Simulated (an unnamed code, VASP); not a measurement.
## GaN: VASP beside the unnamed code

One calculation is typed for both programs; each brings its own data sets. How far apart do they land? The structure shown comes from an earlier run, which isn't shown and may have moved the atoms alone.

Main program and level: unnamed code; plane waves, with VASP 6.6.1 beside it; PBEsol.

## (1) Starting point

It takes space group P6_3mc (No. 186, hexagonal). Conventional cell: a = 3.183 Å, b = 3.183 Å, c = 5.185 Å, α = 90.00°, β = 90.00°, γ = 120.00°. Nearest to Ga lie 4 N at 1.95 Å. Nearest to N lie 4 Ga at 1.95 Å. Farther neighbours and most contacts between anions are not listed.

Structure file:

```cif
data_structure
_symmetry_space_group_name_H-M 'P 1'
_symmetry_Int_Tables_number 1
_cell_length_a 3.1826
_cell_length_b 3.1826
_cell_length_c 5.1853
_cell_angle_alpha 90.000
_cell_angle_beta 90.000
_cell_angle_gamma 120.000
_cell_volume 45.49
loop_
_atom_site_label
_atom_site_type_symbol
_atom_site_fract_x
_atom_site_fract_y
_atom_site_fract_z
_atom_site_occupancy
Ga1 Ga 0.33333 0.66667 0.00419 1
Ga2 Ga 0.66667 0.33333 0.50419 1
N3 N 0.33333 0.66667 0.38081 1
N4 N 0.66667 0.33333 0.88081 1
```

## (2) the unnamed code: elastic constants, PBEsol

The unnamed code runs on its default PAW (the set named soft_2) files.

Elastic constants are differences of stresses under small strains, so they test the stress and the mesh.

The input, input.yaml:

```yaml
crystal:
  lattice:
    - [3.1825966139, 0.0, 0.0]
    - [-1.591298307, 2.7562095177, 0.0]
    - [0.0, 0.0, 5.1853449087]
  atoms:
    - { symbol: Ga, position: [0.3333333333, 0.6666666667, 0.0041917453] }
    - { symbol: Ga, position: [0.6666666667, 0.3333333333, 0.5041917453] }
    - { symbol: "N", position: [0.3333333333, 0.6666666667, 0.3808082547] }
    - { symbol: "N", position: [0.6666666667, 0.3333333333, 0.8808082547] }
kpoints:
  mp_grid: { grid: [9, 9, 6] }
hamiltonian:
  xc: pbesol
scf:
  occupations: { method: gaussian, width: 0.02 }
output:
  forces: true
  stress: true
  eigenvalues: true
elastic:
  mode: relaxed_ion
  stencil: two_point
```

On the command line:

```
dft run input.yaml --threads 4 --pin off --max-ram 8192MiB --backend cpu --events-out ev --progress --plain --runs-dir out
```

Numbers of over 12 decimals in the logs are rounded to 6 here.

Log:

```text
Engine: dft, aarch64-unknown-linux-gnu
Pseudopotentials: kind: paw
Pseudopotential: Ga, paw, valence charge 13, recommended cutoff 420 eV (normal), Ga.paw
Pseudopotential: N, paw, valence charge 5, recommended cutoff 420 eV (normal), N.paw
Functional definition: PBEsol
  exchange = pbesol_x
  correlation = pbesol_c
Crystal: 4 atoms, lattice volume = 45.485 Å³
Basis set: ecut = 420 eV, 893 PW (Γ), exchange–correlation on 48×48×72 points (8 copies of the dense FFT grid, shifted against one another)
Bands: 22, of which v1, the nominal top of the filled ones, is band 18 counted from 1 (17 counted from 0)
Symmetry: 12 space group operations
Space group: P63mc (ITA 186), of the structure as read, at distance tolerance 3.6e-5 Å
k-points: 48 of 486 (time reversal used)
Non-local potential: Ga, projectors of the file, l = 0: 2, l = 1: 2, l = 2: 3, l = 3: 1
Non-local potential: N, projectors of the file, l = 0: 2, l = 1: 2, l = 2: 1
PAW form: soft (Blöchl's): semilocal exchange-correlation on the pseudo side does not see the compensation charge
PAW frozen core: Ga, regenerated for the run's functional, and the local potential with it (the file was generated under x = pbe(κ = 0.804, μ = 0.219515), c = pbe(β = 0.066725))
PAW frozen core: N, regenerated for the run's functional, and the local potential with it (the file was generated under x = pbe(κ = 0.804, μ = 0.219515), c = pbe(β = 0.066725))
PAW one-centre angular grid: Ga, 590 points (default); XC on 64 Gauss nodes
PAW one-centre angular grid: N, 110 points (default); XC on 64 Gauss nodes
Initial density: superposition of atomic densities (neutral atoms: chi_scale 0, normalization atom), corrected by the library's trained network
Initial wavefunctions: pseudopotential atomic-orbital guess
Functional: x = pbesol(κ = 0.804, μ = 0.123457), c = pbesol(β = 0.046)
SCF iter   1: F=—  HF=-8245.714237 eV  |F-HF|=—  |Δ(HF+E_count)|=         —  Δρ=1.27e-2  dr2=7.10e-2  ethr=1.77e-3  ⟨swp⟩=5.4  Hψ=4354  notcnv=0
preconditioner: auto → Resta (q_TF=auto, 2.624 Å⁻¹)  ε∞=5.0  [insulator: Δε(μ)=1.781 eV  Ē_g=16.499 eV  σ=0.020 eV  W_gap=1.00  n_scr=22 (ndim 8)  ℏωp=33.0 eV  f_vac=0.009  D(μ)=0.00/eV (n_scr^D=0)  ε∞_Penn≈5.0]
SCF iter   2: F=—  HF=-8245.694215 eV  |F-HF|=—  |Δ(HF+E_count)|=   2.00e-2  Δρ=1.89e-3  dr2=1.64e-3  ethr=1.97e-4  ⟨swp⟩=2.1  Hψ=1829  notcnv=0
SCF iter   3: F=—  HF=-8245.694021 eV  |F-HF|=—  |Δ(HF+E_count)|=   1.94e-4  Δρ=8.89e-4  dr2=2.68e-4  ethr=4.57e-6  ⟨swp⟩=2.2  Hψ=1409  notcnv=0
SCF iter   4: F=—  HF=-8245.694042 eV  |F-HF|=—  |Δ(HF+E_count)|=   2.12e-5  Δρ=1.59e-4  dr2=1.28e-5  ethr=7.44e-7  ⟨swp⟩=2.0  Hψ=1920  notcnv=0
SCF iter   5: F=—  HF=-8245.694022 eV  |F-HF|=—  |Δ(HF+E_count)|=   2.04e-5  Δρ=1.06e-4  dr2=3.24e-6  ethr=3.55e-8  ⟨swp⟩=2.0  Hψ=1912  notcnv=0
SCF iter   6: F=—  HF=-8245.694022 eV  |F-HF|=—  |Δ(HF+E_count)|=   7.28e-8  Δρ=2.00e-5  dr2=1.31e-7  ethr=9.01e-9  ⟨swp⟩=2.8  Hψ=1914  notcnv=0
SCF iter   7: F=—  HF=-8245.694022 eV  |F-HF|=—  |Δ(HF+E_count)|=   8.01e-8  Δρ=3.04e-6  dr2=4.10e-9  ethr=3.63e-10  ⟨swp⟩=2.4  Hψ=1686  notcnv=0
SCF iter   8: F=—  HF=-8245.694022 eV  |F-HF|=—  |Δ(HF+E_count)|=   5.59e-9  Δρ=5.38e-7  dr2=1.47e-10  ethr=1.14e-11  ⟨swp⟩=2.1  Hψ=1581  notcnv=0
SCF iter   9: F=—  HF=-8245.694022 eV  |F-HF|=—  |Δ(HF+E_count)|=  1.31e-10  Δρ=9.38e-8  dr2=3.34e-12  ethr=4.09e-13 (applied; sched 1.00e-12)  ⟨swp⟩=2.0  Hψ=1859  notcnv=0
SCF iter  10: F=—  HF=-8245.694022 eV  |F-HF|=—  |Δ(HF+E_count)|=    0.00e0  Δρ=1.45e-8  dr2=1.09e-13  ethr=9.28e-15 (applied; sched 1.00e-12)  ⟨swp⟩=2.0  Hψ=1891  notcnv=0
SCF iter  11: F=-8245.694022 eV  HF=-8245.694022 eV  |F-HF|=1.82e-12  |Δ(HF+E_count)|=    0.00e0  Δρ=3.91e-9  dr2=6.94e-15  ethr=1.00e-12  ⟨swp⟩=4.0  Hψ=3579  notcnv=0
SCF 1 converged in 11 iterations: F = -8245.694022 eV  dr2 = 6.94e-15
  greatest PAW one-centre occupation: 0.995 electrons in one spin orbital (limit 2), on the Ga atom at site 0 (counted from 0), in its partial waves of l = 2
Crystal: 4 atoms, lattice volume = 45.394 Å³
Symmetry: 4 space group operations
k-points: 100 of 486 (time reversal used)
Initial density: handed on by an earlier stage of this run
Initial wavefunctions: pseudopotential atomic-orbital guess (no wavefunctions were taken with the density)
iter 1 solved again at ethr=1.23e-5 eV; its pass at ethr=3.10e-3 eV (dr2=4.45e-3 eV) is discarded
SCF iter   1: F=—  HF=-8245.695420 eV  |F-HF|=—  |Δ(HF+E_count)|=         —  Δρ=5.74e-3  dr2=4.46e-3  ethr=1.23e-5  ⟨swp⟩=2.0  Hψ=12262  notcnv=0
preconditioner: auto → Resta (q_TF=auto, 2.625 Å⁻¹)  ε∞=5.0  [insulator: Δε(μ)=1.867 eV  Ē_g=16.476 eV  σ=0.020 eV  W_gap=1.00  n_scr=22 (ndim 8)  ℏωp=33.1 eV  f_vac=0.007  D(μ)=0.00/eV (n_scr^D=0)  ε∞_Penn≈5.0]
SCF iter   2: F=—  HF=-8245.694016 eV  |F-HF|=—  |Δ(HF+E_count)|=   1.40e-3  Δρ=2.36e-3  dr2=6.88e-4  ethr=1.23e-5  ⟨swp⟩=2.0  Hψ=4179  notcnv=0
[...]
relax step   1: F+E_penalty+E_count = -8245.69394698 eV  Δ(F+E_penalty+E_count) = +0.000e0 eV  max|allowed force component| = 1.096e-2 eV/Å  Δτ_max = 0.0000 Å  (9 SCF iters, accepted)
[...]
relax step   2: F+E_penalty+E_count = -8245.69395630 eV  Δ(F+E_penalty+E_count) = -9.320e-6 eV  max|allowed force component| = 8.205e-5 eV/Å  Δτ_max = 0.0004 Å  (9 SCF iters, accepted)
[...]
relax step   3: F+E_penalty+E_count = -8245.69395630 eV  Δ(F+E_penalty+E_count) = -4.511e-10 eV  max|allowed force component| = 3.316e-5 eV/Å  Δτ_max = 0.0000 Å  (6 SCF iters, accepted)
iter 1 solved again at ethr=1.00e-12 eV; its pass at ethr=3.10e-3 eV (dr2=4.68e-11 eV) is discarded
SCF iter   1: F=—  HF=-8245.693973 eV  |F-HF|=—  |Δ(HF+E_count)|=         —  Δρ=7.00e-7  dr2=4.77e-11  ethr=1.00e-12  ⟨swp⟩=2.0  Hψ=15352  notcnv=0
SCF iter   2: F=—  HF=-8245.693956 eV  |F-HF|=—  |Δ(HF+E_count)|=   1.65e-5  Δρ=3.49e-7  dr2=1.26e-11  ethr=1.33e-13 (applied; sched 1.00e-12)  ⟨swp⟩=3.0  Hψ=6381  notcnv=0
SCF iter   3: F=—  HF=-8245.693956 eV  |F-HF|=—  |Δ(HF+E_count)|=    0.00e0  Δρ=2.32e-7  dr2=5.35e-12  ethr=3.49e-14 (applied; sched 1.00e-12)  ⟨swp⟩=1.0  Hψ=3122  notcnv=0
SCF iter   4: F=—  HF=-8245.693956 eV  |F-HF|=—  |Δ(HF+E_count)|=  1.82e-12  Δρ=1.70e-7  dr2=2.85e-12  ethr=1.49e-14 (applied; sched 1.00e-12)  ⟨swp⟩=1.0  Hψ=3080  notcnv=0
SCF iter   5: F=—  HF=-8245.693956 eV  |F-HF|=—  |Δ(HF+E_count)|=    0.00e0  Δρ=1.06e-7  dr2=1.09e-12  ethr=7.92e-15 (applied; sched 1.00e-12)  ⟨swp⟩=1.0  Hψ=3080  notcnv=0
SCF iter   6: F=—  HF=-8245.693956 eV  |F-HF|=—  |Δ(HF+E_count)|=    0.00e0  Δρ=7.20e-8  dr2=5.07e-13  ethr=3.03e-15 (applied; sched 1.00e-12)  ⟨swp⟩=1.0  Hψ=3080  notcnv=0
SCF iter   7: F=—  HF=-8245.693956 eV  |F-HF|=—  |Δ(HF+E_count)|=    0.00e0  Δρ=3.85e-8  dr2=1.46e-13  ethr=1.41e-15 (applied; sched 1.00e-12)  ⟨swp⟩=1.0  Hψ=3080  notcnv=0
SCF iter   8: F=-8245.693956 eV  HF=-8245.693956 eV  |F-HF|=0.00e0  |Δ(HF+E_count)|=    0.00e0  Δρ=2.95e-8  dr2=8.51e-14  ethr=1.00e-12  ⟨swp⟩=3.0  Hψ=8673  notcnv=0
SCF 29 converged in 8 iterations: F = -8245.693956 eV  dr2 = 8.51e-14
SCF converged after 11 iterations
Free energy (F): -8245.694022 eV
Harris-Foulkes:  -8245.694022 eV  (|F-HF|=1.82e-12)
Internal energy: -8245.694022 eV  (E = F + TS)
E sigma→0 (E₀):  -8245.694022 eV
Fermi energy:    10.561426 eV
--- Per-component energies (eV) ---
  E_band       = -13.121872
  E_kinetic    = 493.541148
  E_local      = -3897.338881  (includes V_loc(G=0)·N_el)
  E_nonlocal   = 951.065105
  E_hartree    = 1790.899219
  E_xc         = -255.412405
  E_vxc        = -267.771558  (∫ρ·V_xc dr)
  E_paw        = -4152.065574  (= ΣΔE_a)
  E_vpaw       = -874.416236  (= ΣTr[D̂ρ^β])
  E_aug_tail   = 0.000111  (compensation charges beyond the density's cutoff)
  E_ewald      = -3178.164899
  E_core_change = 1.782153  (= ΣΔE_core)
  E_smearing   = -0.000000  (= −TS)
  E_closure    = -0.000000  (closes the sum)
  Σ components = -8245.694022   (vs F -8245.694022, Δ=0.00e0)
--- Forces (eV/Å), atoms counted from 1 ---
  atom   1  Ga     0.00000000     0.00000000     0.00000615
  atom   2  Ga    -0.00000000    -0.00000000     0.00000615
  atom   3  N      0.00000000     0.00000000    -0.00000600
  atom   4  N     -0.00000000    -0.00000000    -0.00000600
  max |Σ_I F_I| component: 2.89e-7 eV/Å
--- Stress (GPa, compression-positive) ---
        0.000985       0.000000      -0.000000
        0.000000       0.000985       0.000000
       -0.000000       0.000000       0.001332
  P = ⅓ Tr σ = 0.0011 GPa (0.011 kbar)
--- Band table (eV; the first three rows and the last of 48) ---
  k-point 0: bands = [... 14 lower, 8.5762, 9.5794, 9.6237, 9.6237, 11.4990, 13.8255, 18.7300, 19.4406]
  k-point 1: bands = [... 14 lower, 8.6426, 8.7596, 9.5505, 9.5505, 12.1873, 13.8805, 18.5374, 19.4723]
  k-point 2: bands = [... 14 lower, 8.8278, 8.8278, 9.3516, 9.3516, 13.1813, 13.9714, 18.1364, 18.5603]
  k-point 47: bands = [... 14 lower, 5.3504, 5.3504, 8.1237, 8.1237, 15.9641, 15.9641, 16.8248, 16.8248]
--- Elastic constants: 3 strain directions × 2 members + reference (group order 12) ---
  dense FFT box of the reference and of every strained cell: 24×24×36
  strains applied: 11, 33, 23; error gains: componentwise 1.00 (the most a stress slope's error grows in a printed constant), spectral 1.41 (1 for all six strains in a standard setting)
  C = ∂σ_k/∂η_j (tension-positive GPa; Voigt order 11 22 33 23 13 12):
       344.331    128.097     92.676     -0.000     -0.000     -0.000
       128.097    344.331     92.676     -0.000     -0.000     -0.000
        92.808     92.808    381.870     -0.000     -0.000     -0.000
         0.000     -0.000      0.000     91.517      0.000     -0.000
         0.000      0.000      0.000     -0.000     91.517     -0.000
         0.000      0.000      0.000     -0.000     -0.000    108.117
  reference stress σ⁰ (GPa):     -0.001     -0.001     -0.001     -0.000      0.000     -0.000
  C* (energy form; C + prestress term) asymmetry max|C*_kj − C*_jk| = 1.321e-1 GPa — a small one proves nothing (zero by symmetry where the batch's group is 432, −43m or m−3m); a large one is finite-difference/SCF noise where every solve meets its electron count
  moduli (Voigt/Reuss/Hill, GPa): K = 188.63/188.63/188.63   G = 108.69/105.74/107.22   E = 270.41   ν = 0.261
  mechanically stable: yes (min eigenvalue of sym C = 91.52 GPa)
  strain η (Voigt 11):  stress-route row diagonal C_11 = 344.33 GPa, energy-path curvature d²(F+E_count+ΔE)/dδ²/Ω₀ = 344.35 GPa
         δ    σ_11 (GPa)             F (eV)   n_scf  n_hpsi   n_pw
    -2.000e-3      -0.6923       -8245.6938342       9   35890    905   relax 5 steps, max|allowed force component| 1.81e-6 eV/Å
     2.000e-3       0.6850       -8245.6937708       9   35913    905   relax 3 steps, max|allowed force component| 8.04e-6 eV/Å
  strain η (Voigt 33):  stress-route row diagonal C_33 = 381.87 GPa, energy-path curvature d²(F+E_count+ΔE)/dδ²/Ω₀ = 380.83 GPa
         δ    σ_33 (GPa)             F (eV)   n_scf  n_hpsi   n_pw
    -2.000e-3      -0.7672       -8245.6938177       8   16656    905   relax 5 steps, max|allowed force component| 2.23e-9 eV/Å
     2.000e-3       0.7603       -8245.6937988       8   16153    906   relax 3 steps, max|allowed force component| 1.70e-6 eV/Å
  strain η (Voigt 23):  stress-route row diagonal C_44 = 91.52 GPa, energy-path curvature d²(F+E_count+ΔE)/dδ²/Ω₀ = 90.88 GPa
         δ    σ_23 (GPa)             F (eV)   n_scf  n_hpsi   n_pw
    -2.000e-3      -0.1830       -8245.6939563       9   50347    905   relax 3 steps, max|allowed force component| 1.74e-5 eV/Å
     2.000e-3       0.1830       -8245.6939563       8   47132    905   relax 3 steps, max|allowed force component| 3.32e-5 eV/Å
```

Run time: 61 s. Hardware: 4 threads of Arm Neoverse V2, shared host; peak memory 0.48 GiB.

(Part 1 of 2 ends here.)

[Lines on the potential files, build, host, timing and source positions are cut from VASP's logs without a mark.]

[Logs are printed without paths, hosts, clocks, repeated set-up lines and the standing remarks that a program may print on its own settings, such as how far it seeks lower states.]

[Hosts, paths, dates, database ids (printed as entryN), source tags and the programs' standing remarks are cut or masked in the printed files.]

[VASP runs that did not converge can be left out without a line of their own.]
